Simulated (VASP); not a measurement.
# AgSbSeS in VASP: further runs

AgSbSeS is run at these levels: r2SCAN; tasks: single point.

Everything below comes from runs of VASP 6.6.1. Logs are shortened: lines on timing, memory, paths and dates and some standing lists are left out, and cuts for length are marked.

### Step 1. The cell of the first run

It takes space group P4/mmm (No. 123, tetragonal). Conventional cell: a = 3.953 Å, b = 3.953 Å, c = 5.782 Å, α = 90.00°, β = 90.00°, γ = 90.00°. Within 3.7 Å of Ag (site symmetry 4/mmm) lie 4 Se at 2.80 Å and 2 S at 2.89 Å. Within 3.7 Å of Sb (site symmetry 4/mmm) lie 4 S at 2.80 Å and 2 Se at 2.89 Å. Within 3.7 Å of Se (site symmetry 4/mmm) lie 4 Ag at 2.80 Å and 2 Sb at 2.89 Å. S (site symmetry 4/mmm) has 4 Sb at 2.80 Å and 2 Ag at 2.89 Å within 3.7 Å.

### Step 2. Single point, r2SCAN

Input file POSCAR:

```
AgSbSeS
1.0
    3.9533700000      0.0000000000      0.0000000000
    0.0000000000      3.9533700000      0.0000000000
    0.0000000000      0.0000000000      5.7819100000
Ag Sb Se S
1 1 1 1
Direct
    0.0000000000      0.0000000000      0.0000000000
    0.5000000000      0.5000000000      0.5000000000
    0.5000000000      0.5000000000      0.0000000000
    0.0000000000      0.0000000000      0.5000000000
```

Input file INCAR.step1:

```
SYSTEM = AgSbSeS
ALGO = Normal
EDIFF = 1E-5
ENCUT = 550
GGA = PE
GGA_COMPAT = .False.
ISMEAR = 0
LASPH = .True.
LCHARG = .False.
LREAL = .False.
LWAVE = .True.
NBANDS = 22
NELM = 120
PREC = Accurate
SIGMA = 0.01
```

Input file INCAR.step2:

```
SYSTEM = AgSbSeS
ALGO = Normal
EDIFF = 1E-6
ENCUT = 550
GGA_COMPAT = .False.
ISIF = 2
ISMEAR = 0
ISTART = 1
LASPH = .True.
LCHARG = .False.
LMIXTAU = .True.
LREAL = .False.
LWAVE = .False.
METAGGA = R2SCAN
NBANDS = 22
NELM = 120
PREC = Accurate
SIGMA = 0.01
```

Input file KPOINTS:

```
Automatic mesh
0
Gamma
  4 4 3
  0.5 0.5 0.5
```

Potentials or basis: VASP PAW PBE potentials, release 64 (Ag, Sb, Se, S).

Launch:

```console
cat potpaw_PBE.64/Ag/POTCAR potpaw_PBE.64/Sb/POTCAR potpaw_PBE.64/Se/POTCAR potpaw_PBE.64/S/POTCAR > POTCAR
cp INCAR.step1 INCAR
mpirun -np 1 vasp_std > vasp.out
cp INCAR.step2 INCAR
mpirun -np 1 vasp_std > vasp.out
```

OUTCAR:

```text
SYSTEM = AgSbSeS
   EDIFF = 1E-6
   ENCUT = 550
   ISIF = 2
   ISMEAR = 0
   ISTART = 1
   LASPH = .True.
   LREAL = .False.
   METAGGA = R2SCAN
   NELM = 120
   PREC = Accurate

 ion  position               nearest neighbor table
   1  0.000  0.000  0.000-   3 2.80   3 2.80   3 2.80   3 2.80   4 2.89   4 2.89
   2  0.500  0.500  0.500-   4 2.80   4 2.80   4 2.80   4 2.80   3 2.89   3 2.89
   3  0.500  0.500  0.000-   1 2.80   1 2.80   1 2.80   1 2.80   2 2.89   2 2.89
   4  0.000  0.000  0.500-   2 2.80   2 2.80   2 2.80   2 2.80   1 2.89   1 2.89

  LATTYP: Found a simple tetragonal cell.
 ALAT       =     3.9533700000
 C/A-ratio  =     1.4625269074

  Lattice vectors:

 A1 = (   3.9533700000,   0.0000000000,   0.0000000000)
 A2 = (   0.0000000000,   3.9533700000,   0.0000000000)
 A3 = (   0.0000000000,   0.0000000000,   5.7819100000)

Analysis of symmetry for initial positions (statically):
=====================================================================
 Subroutine PRICEL returns:
 Original cell was already a primitive cell.

 Routine SETGRP: Setting up the symmetry group for a
 simple tetragonal supercell.

 Subroutine GETGRP returns: Found 16 space group operations
 (whereof 16 operations were pure point group operations)
 out of a pool of 16 trial point group operations.

The static configuration has the point symmetry D_4h.

Analysis of symmetry for dynamics (positions and initial velocities):
=====================================================================
 Subroutine PRICEL returns:
 Original cell was already a primitive cell.

 Routine SETGRP: Setting up the symmetry group for a
 simple tetragonal supercell.

 Subroutine GETGRP returns: Found 16 space group operations
 (whereof 16 operations were pure point group operations)
 out of a pool of 16 trial point group operations.

The dynamic configuration has the point symmetry D_4h.

 Subroutine INISYM returns: Found 16 space group operations
 (whereof 16 operations are pure point group operations),
 and found     1 'primitive' translations

----------------------------------------------------------------------------------------

                                     Primitive cell

  volume of cell :      90.3662

  direct lattice vectors                    reciprocal lattice vectors
     3.953370000  0.000000000  0.000000000     0.252948750  0.000000000  0.000000000
     0.000000000  3.953370000  0.000000000     0.000000000  0.252948750  0.000000000
[... 70 lines left out ...]
   EDIFF  = 0.1E-05   stopping-criterion for ELM
   LREAL  =      F    real-space projection
   EDIFFG = 0.1E-04   stopping-criterion for IOM
   NSW    =      0    number of steps for IOM
   IBRION =     -1    ionic relax: 0-MD 1-quasi-New 2-CG
   NFREE  =      0    steps in history (QN), initial steepest desc. (CG)
   ISIF   =      2    stress and relaxation
   ISYM   =      2    0-nonsym 1-usesym 2-fastsym
   POTIM  = 0.5000    time-step for ionic-motion
   TEBEG  =    0.0;   TEEND  =   0.0 temperature during run
   PSTRESS=    0.0 pullay stress
   NELECT =      28.0000    total number of electrons
   NUPDOWN=      -1.0000    fix difference up-down
   EMIN   =  10.00;   EMAX   =-10.00  energy-range for DOS
   EFERMI =   0.00;   METHOD = LEGACY
   ISMEAR =     0;   SIGMA  =   0.01  broadening in eV -4-tet -1-fermi 0-gaus
   EFERMI_NEDOS =   21; number of points for ismear=-14 and -15
   IALGO  =     38    algorithm
   IMIX   =      4    mixing-type and parameters
     AMIX     =   0.40;   BMIX     =  1.00
     AMIX_MAG =   1.60;   BMIX_MAG =  1.00
  volume/ion in A,a.u.               =      22.59       152.46
  Fermi-wavevector in a.u.,A,eV,Ry     =   1.107793  2.093426 16.697153  1.227206
  Thomas-Fermi vector in A             =   2.244312
   LORBIT       =      0    0 simple, 1 ext, 2 COOP (PROOUT), +10 PAW based schemes
   METAGGA = R2SCAN    functional components
   LHFCALC =     F    Hartree Fock is set to
   AEXX    =    0.0000 exact exchange contribution
   IVDW    =     0    specifies the selected vdW correction
   LEPSILON=     F    determine dielectric tensor
   LRPA    =     F    only Hartree local field effects (RPA)
 non-spin polarized calculation
 Gauss-broadening in eV      SIGMA  =   0.01
  energy-cutoff  :      550.00
  volume of cell :       90.37
 maximum number of plane-waves:      2665
 NGX is ok and might be reduce to    30
   NGX = 15   NGY = 15   NGZ = 23

 number of electron      28.0000005 magnetization

 Free energy of the ion-electron system (eV)
  ---------------------------------------------------
  ext. energy  EPLUGINS =         0.00000000
  ---------------------------------------------------
  free energy    TOTEN  =       -69.75047708 eV

  energy without entropy =      -69.75047708  energy(sigma->0) =      -69.75047708

 E-fermi :   5.7993     XC(G=0): -10.6563

 val. band max:        5.7364859364   @ k =   0.3750   0.1250   0.5000
 cond. band min:       6.1741273385   @ k =   0.3750   0.1250   0.5000
 fundamental gap:      0.4376414022
 Fermi energy:         5.7993106705

 k-point     1 :       0.1250    0.1250    0.1667
  band No.  band energies     occupation
      1      -8.9615      2.00000
      2      -7.2939      2.00000
      3      -2.5107      2.00000
      4       0.4833      2.00000
      5       0.9762      2.00000
      6       1.6775      2.00000
[... 139 lines left out ...]
     21      12.9096      0.00000
     22      15.4312      0.00000

------------------------ aborting loop because EDIFF is reached ----------------------------------------

  FORCE on cell =-STRESS in cart. coord.  units (eV):
  Direction    XX          YY          ZZ          XY          YZ          ZX
  --------------------------------------------------------------------------------------
  -------------------------------------------------------------------------------------
  Total       -0.8392596     -0.8392596     -0.6577805      0.0000000      0.0000000      0.0000000
  in kB      -14.8799225    -14.8799225    -11.6623307      0.0000000      0.0000000      0.0000000
  external PRESSURE =     -13.8073919 kB  Pullay stress =       0.0000000 kB

 VOLUME and BASIS-vectors are now :
 -----------------------------------------------------------------------------
  energy-cutoff  :      550.00
  volume of cell :       90.37
      direct lattice vectors                 reciprocal lattice vectors
     3.953370000  0.000000000  0.000000000     0.252948750  0.000000000  0.000000000
     0.000000000  3.953370000  0.000000000     0.000000000  0.252948750  0.000000000
     0.000000000  0.000000000  5.781910000     0.000000000  0.000000000  0.172953228

 POSITION                                       TOTAL-FORCE (eV/Angst)
 -----------------------------------------------------------------------------------
      0.00000      0.00000      0.00000         0.000000      0.000000      0.000000
      1.97669      1.97669      2.89095         0.000000      0.000000      0.000000
      1.97669      1.97669      0.00000         0.000000      0.000000      0.000000
      0.00000      0.00000      2.89095         0.000000      0.000000      0.000000
 -----------------------------------------------------------------------------------
    total drift:                                0.000000      0.000000      0.000000

  FREE ENERGIE OF THE ION-ELECTRON SYSTEM (eV)
  ---------------------------------------------------
  free  energy   TOTEN  =       -69.7504770760 eV

  energy  without entropy=      -69.7504770760  energy(sigma->0) =      -69.75047708
```

Wall time 70 s (1 thread of Intel Xeon Platinum 8488C (Sapphire Rapids), shared host); peak memory 0.22 GiB.

Results:

| Item | Value |
| --- | --- |
| Free energy | -69.7505 eV |
| Pressure | -1.4 GPa |
| Band gap on the k mesh | 0.44 eV |

Caveat: the PAW data sets were made with another functional, which shifts forces and pressure a little; spin-orbit coupling is left out, which moves the levels of the heavy elements; a shifted mesh leaves out Γ, where band edges can lie.

### Step 3. Single point, r2SCAN

POSCAR, as its differences from that of step 2:

```diff
@@ -10,3 +10,3 @@
     0.5000000000      0.5000000000      0.5000000000
-    0.5000000000      0.5000000000      0.0000000000
+    0.5000000000      0.4747051250      0.0000000000
     0.0000000000      0.0000000000      0.5000000000
```

Input file INCAR.step1:

```
SYSTEM = AgSbSeS
PREC = Accurate
ENCUT = 550
ISMEAR = 0
SIGMA = 0.01
LREAL = .FALSE.
LASPH = .TRUE.
NELM = 120
NBANDS = 22
GGA = PE
ALGO = Normal
EDIFF = 1E-5
LWAVE = .TRUE.
LCHARG = .FALSE.
GGA_COMPAT = .FALSE.
```

Input file INCAR.step2:

```
SYSTEM = AgSbSeS
PREC = Accurate
ENCUT = 550
EDIFF = 1E-6
ISMEAR = 0
SIGMA = 0.01
LREAL = .FALSE.
LASPH = .TRUE.
NELM = 120
ALGO = Normal
ISIF = 2
LWAVE = .FALSE.
LCHARG = .FALSE.
METAGGA = R2SCAN
LMIXTAU = .TRUE.
NBANDS = 22
ISTART = 1
GGA_COMPAT = .FALSE.
```

KPOINTS is that of step 2.

Potentials or basis: VASP PAW PBE potentials, release 64 (Ag, Sb, Se, S).

Launch:

```console
cat potpaw_PBE.64/Ag/POTCAR potpaw_PBE.64/Sb/POTCAR potpaw_PBE.64/Se/POTCAR potpaw_PBE.64/S/POTCAR > POTCAR
cp INCAR.step1 INCAR
mpirun -np 1 vasp_std > vasp.out
cp INCAR.step2 INCAR
mpirun -np 1 vasp_std > vasp.out
```

It took 64 s on 1 thread of Intel Xeon Platinum 8488C (Sapphire Rapids), shared host; peak memory 0.22 GiB.

Results (log left out):

```yaml
Free_energy: -69.7384 eV
Pressure: -1.2 GPa
Largest_force: 0.268 eV/Å
Band_gap_on_the_k_mesh: 0.43 eV (least direct gap 0.44 eV)
```

Forces in eV/Å, atoms in the order of the input:
```
Ag   0.000 -0.268  0.000
Sb   0.000 -0.030  0.000
Se   0.000  0.244  0.000
S    0.000  0.054  0.000
```

Stress tensor (GPa, compression positive):
```
-1.14  0.00  0.00
 0.00 -1.34  0.00
 0.00  0.00 -1.26
```

Levels at points of the mesh, in eV from the valence-band top:
```tsv
k point	band 10	band 11	band 12	band 13	band 14	band 15	band 16	band 17	band 18	band 19
(0.12, 0.12, 0.17)	-3.20	-2.82	-2.03	-1.37	-0.91	2.19	3.38	3.93	4.06	5.45
```

Caveat: the PAW data sets were made with another functional, which shifts forces and pressure a little; spin-orbit coupling is left out, which moves the levels of the heavy elements; a shifted mesh leaves out Γ, where band edges can lie. A k mesh can miss the band edges.

### Step 4. Single point, r2SCAN

POSCAR, as its differences from that of step 3:

```diff
@@ -10,3 +10,3 @@
     0.5000000000      0.5000000000      0.5000000000
-    0.5000000000      0.4747051250      0.0000000000
+    0.5000000000      0.4873525625      0.0000000000
     0.0000000000      0.0000000000      0.5000000000
```

INCAR.step1 is that of step 3.

INCAR.step2 is that of step 3.

KPOINTS is that of step 3.

Launch:

```console
cat potpaw_PBE.64/Ag/POTCAR potpaw_PBE.64/Sb/POTCAR potpaw_PBE.64/Se/POTCAR potpaw_PBE.64/S/POTCAR > POTCAR
cp INCAR.step1 INCAR
mpirun -np 1 vasp_std > vasp.out
cp INCAR.step2 INCAR
mpirun -np 1 vasp_std > vasp.out
```

Run time: 59 s. Hardware: 1 thread of Intel Xeon Platinum 8488C (Sapphire Rapids), shared host; peak memory 0.22 GiB.

It converged, with:

- Free energy: -69.7475 eV
- Pressure: -1.3 GPa
- Largest force: 0.134 eV/Å
- Band gap on the k mesh: 0.44 eV

Forces on the atoms (eV/Å):
```
Ag   0.000 -0.134  0.000
Sb   0.000 -0.015  0.000
Se   0.000  0.120  0.000
S    0.000  0.029  0.000
```

Stress tensor (GPa, compression positive):
```
-1.40  0.00  0.00
 0.00 -1.45  0.00
 0.00  0.00 -1.19
```

Levels at points of the mesh, in eV from the valence-band top:
```tsv
k point	band 12	band 13	band 14	band 15	band 16	band 17
(0.12, 0.12, 0.17)	-2.01	-1.39	-0.92	2.20	3.39	3.96
```

Caveat: the PAW data sets were made with another functional, which shifts forces and pressure a little; spin-orbit coupling is left out, which moves the levels of the heavy elements; a shifted mesh leaves out Γ, where band edges can lie.

### Step 5. Overview

```tsv
cell	gap on the mesh (eV)	pressure (GPa)	largest force (eV/Å)
as given, atomic positions A	0.44	-1.4	-
as given, atomic positions B	0.43	-1.2	0.27
as given, atomic positions C	0.44	-1.3	0.13
```

Alike in all rows: task single point; level r2SCAN; potentials or basis VASP PAW PBE potentials, release 64 (Ag, Sb, Se, S); no spin polarisation; k mesh 4 × 4 × 3, shifted; cutoff (eV) 550; smearing gaussian 0.01 eV.

Caveats: the PAW data sets were made with another functional, which shifts forces and pressure a little; spin-orbit coupling is left out, which moves the levels of the heavy elements; a shifted mesh leaves out Γ, where band edges can lie.

Absolute energies hang on the potentials; compare differences alone.
